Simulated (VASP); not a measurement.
# LaCo2P2: how cutoff and mesh change the moments, part 2 of 2

How far do the magnetic moments of LaCo2P2 depend on cutoff and mesh? The starting structure is a computed structure from the Materials Project. The reference starts from ferromagnetic moments.

VASP 6.6.1.

Results so far: reference 0.49 μB on Co; a 6×6×6 mesh 0.49 μB on Co.

## (4) Run with a 16×16×16 mesh (continued)

Level of this step: PBEsol, spin-polarised from a ferromagnetic start; plane waves and PAW (La, Co, P) (VASP).

OUTCAR, selected parts (step 4):

```text
  Total       -2.1452904     -2.1452904     -1.3399231      0.0000000      0.0000000     -0.0000000
  in kB      -43.2139452    -43.2139452    -26.9909205      0.0000000      0.0000000     -0.0000000
  external PRESSURE =     -37.8062703 kB  Pullay stress =       0.0000000 kB

 POSITION                                       TOTAL-FORCE (eV/Angst)
 -----------------------------------------------------------------------------------
      0.00000      0.00000      0.00000        -0.000000     -0.000000      0.000000
      1.90019      0.00000      2.75353        -0.000000     -0.000000      0.000000
      0.00000      1.90019      2.75353        -0.000000     -0.000000      0.000000
      0.00000      0.00000      7.15532        -0.000000     -0.000000     -0.317302
      0.00000      0.00000      3.85878         0.000000      0.000000      0.317302
 -----------------------------------------------------------------------------------
    total drift:                                0.000000     -0.000000     -0.000000

  FREE ENERGIE OF THE ION-ELECTRON SYSTEM (eV)
  ---------------------------------------------------
  free  energy   TOTEN  =       -37.7181509362 eV

  energy  without entropy=      -37.7198811060  energy(sigma->0) =      -37.71872766

 magnetization (x)
# of ion       s       p       d       f       tot
--------------------------------------------------
    1       -0.001   0.001   0.007  -0.001   0.006
    2        0.008  -0.001   0.492   0.000   0.499
    3        0.008  -0.001   0.492   0.000   0.499
    4        0.002   0.007   0.000   0.000   0.009
    5        0.002   0.007   0.000   0.000   0.009
--------------------------------------------------
tot          0.019   0.013   0.992  -0.001   1.022

[... 1 part as in an earlier step ...]

[... 2 further parts left out ...]
[key lines of the parts left out:]
E-fermi :   9.9743
```

A 16×16×16 mesh: the moments inside the Co spheres have a mean size of 0.50 μB, and the cell carries 1.02 μB, with no gap.

## (5) Run with a cutoff of 550 eV

Against step 2 the input has ENCUT = 550.

Input file INCAR:

```
SYSTEM = LaCo2P2
PREC = Accurate
ENCUT = 550
EDIFF = 1E-07
NELM = 200
ISMEAR = 1
SIGMA = 0.15
LREAL = .FALSE.
ALGO = Normal
GGA = PS
NBANDS = 31
ISPIN = 2
MAGMOM = 0 2.4 2.4 0 0
LASPH = .TRUE.
LMAXMIX = 6
AMIX = 0.2
BMIX = 1E-04
AMIX_MAG = 0.8
BMIX_MAG = 1E-04
LORBIT = 11
LWAVE = .FALSE.
LCHARG = .FALSE.
KPAR = 8
```

Input file POSCAR:

```
LaCo2P2
1.0
   -1.9001893235      1.9001893235      5.5070500327
    1.9001893235     -1.9001893235      5.5070500327
    1.9001893235      1.9001893235     -5.5070500327
La Co P
1 2 2
Direct
    0.0000000000      0.0000000000      0.0000000000
    0.2500000000      0.7500000000      0.5000000000
    0.7500000000      0.2500000000      0.5000000000
    0.6496509100      0.6496509100      0.0000000000
    0.3503490900      0.3503490900      0.0000000000
```

Input file KPOINTS:

```
Automatic mesh
0
Gamma
12 12 12
0 0 0
```

PAW data sets: La, Co and P (PBE family, release 64).

The run is started by

```
$ mpirun -np 8 vasp_std
```

Output:

```text
[... set-up lines as in an earlier step ...]
 entering main loop
       N       E                     dE             d eps       ncg     rms          rms(c)
DAV:   1     0.293408286692E+03    0.29341E+03   -0.15521E+04 21612   0.183E+03
DAV:   2     0.465360498920E+01   -0.28875E+03   -0.26021E+03 21003   0.306E+02
DAV:   3    -0.385241541003E+02   -0.43178E+02   -0.39951E+02 24387   0.133E+02
DAV:   4    -0.420996932479E+02   -0.35755E+01   -0.34783E+01 35834   0.366E+01
[...]
DAV:  20    -0.377152482842E+02   -0.10071E-05   -0.10107E-05 33398   0.183E-02    0.440E-03
DAV:  21    -0.377152484697E+02   -0.18548E-06   -0.20134E-06 37264   0.898E-03    0.174E-03
DAV:  22    -0.377152484677E+02    0.19672E-08   -0.16299E-07 18530   0.247E-03
   1 F= -.37715248E+02 E0= -.37715707E+02  d E =0.137683E-02  mag=     1.0098
```

Elapsed: 9.5 min, on 8 MPI ranks of Intel Xeon Platinum 8488C (Sapphire Rapids), shared host; peak memory 7.8 GiB.

OUTCAR, selected parts (step 5):

```text
  Total       -2.1010807     -2.1010807     -1.2462284      0.0000000      0.0000000      0.0000000
  in kB      -42.3234010    -42.3234010    -25.1035687      0.0000000      0.0000000      0.0000000
  external PRESSURE =     -36.5834569 kB  Pullay stress =       0.0000000 kB

 POSITION                                       TOTAL-FORCE (eV/Angst)
 -----------------------------------------------------------------------------------
      0.00000      0.00000      0.00000        -0.000000     -0.000000     -0.000000
      1.90019      0.00000      2.75353        -0.000000     -0.000000     -0.000000
      0.00000      1.90019      2.75353        -0.000000     -0.000000     -0.000000
      0.00000      0.00000      7.15532        -0.000000     -0.000000     -0.321087
      0.00000      0.00000      3.85878         0.000000      0.000000      0.321087
 -----------------------------------------------------------------------------------
    total drift:                                0.000000     -0.000000      0.000000

  FREE ENERGIE OF THE ION-ELECTRON SYSTEM (eV)
  ---------------------------------------------------
  free  energy   TOTEN  =       -37.7152484677 eV

  energy  without entropy=      -37.7166253025  energy(sigma->0) =      -37.71570741

 magnetization (x)
# of ion       s       p       d       f       tot
--------------------------------------------------
    1       -0.001   0.001   0.007  -0.001   0.006
    2        0.008  -0.001   0.488   0.000   0.495
    3        0.008  -0.001   0.488   0.000   0.495
    4        0.002   0.007   0.000   0.000   0.009
    5        0.002   0.007   0.000   0.000   0.009
--------------------------------------------------
tot          0.018   0.013   0.984  -0.001   1.013

[... 1 part as in an earlier step ...]

[... 2 further parts left out ...]
[key lines of the parts left out:]
E-fermi :   9.9744
```

A cutoff of 550 eV: the moments inside the Co spheres have a mean size of 0.49 μB, and the cell carries 1.01 μB, with no gap.

## (6) The runs compared

| run | mean size of the moment on Co (μB) | cell (μB) | gap on the mesh (eV) | core minutes |
| --- | --- | --- | --- | --- |
| reference | 0.49 | 1.01 | none | 46.8 |
| a 6×6×6 mesh | 0.49 | 0.99 | none | 12.0 |
| a 16×16×16 mesh | 0.5 | 1.02 | none | 95.1 |
| a cutoff of 550 eV | 0.49 | 1.01 | none | 76.3 |

Core minutes are wall time times ranks of the run shown, on a shared host.

## (7) What came out

```
mean size of the moment on Co, reference          : 0.49 μB
mean size of the moment on Co, a 6×6×6 mesh       : 0.49 μB
mean size of the moment on Co, a 16×16×16 mesh    : 0.50 μB
mean size of the moment on Co, a cutoff of 550 eV : 0.49 μB
```

What this shows: The Co moment is 0.49 μB in the reference and no setting moves it by more than 0.005 μB. On finer settings it changes by +0.004 μB with a 16×16×16 mesh and +0.000 μB with a cutoff of 550 eV. The functional and the magnetic order aren't tested here. Further runs on this material are not shown.

[Lines on the potential files, build, host, timing and source positions are cut from VASP's logs without a mark.]

[Logs are printed without paths, hosts, clocks, repeated set-up lines and the standing remarks that a program may print on its own settings, such as how far it seeks lower states.]

[Hosts, paths, dates, database ids (printed as entryN), source tags and the programs' standing remarks are cut or masked in the printed files.]
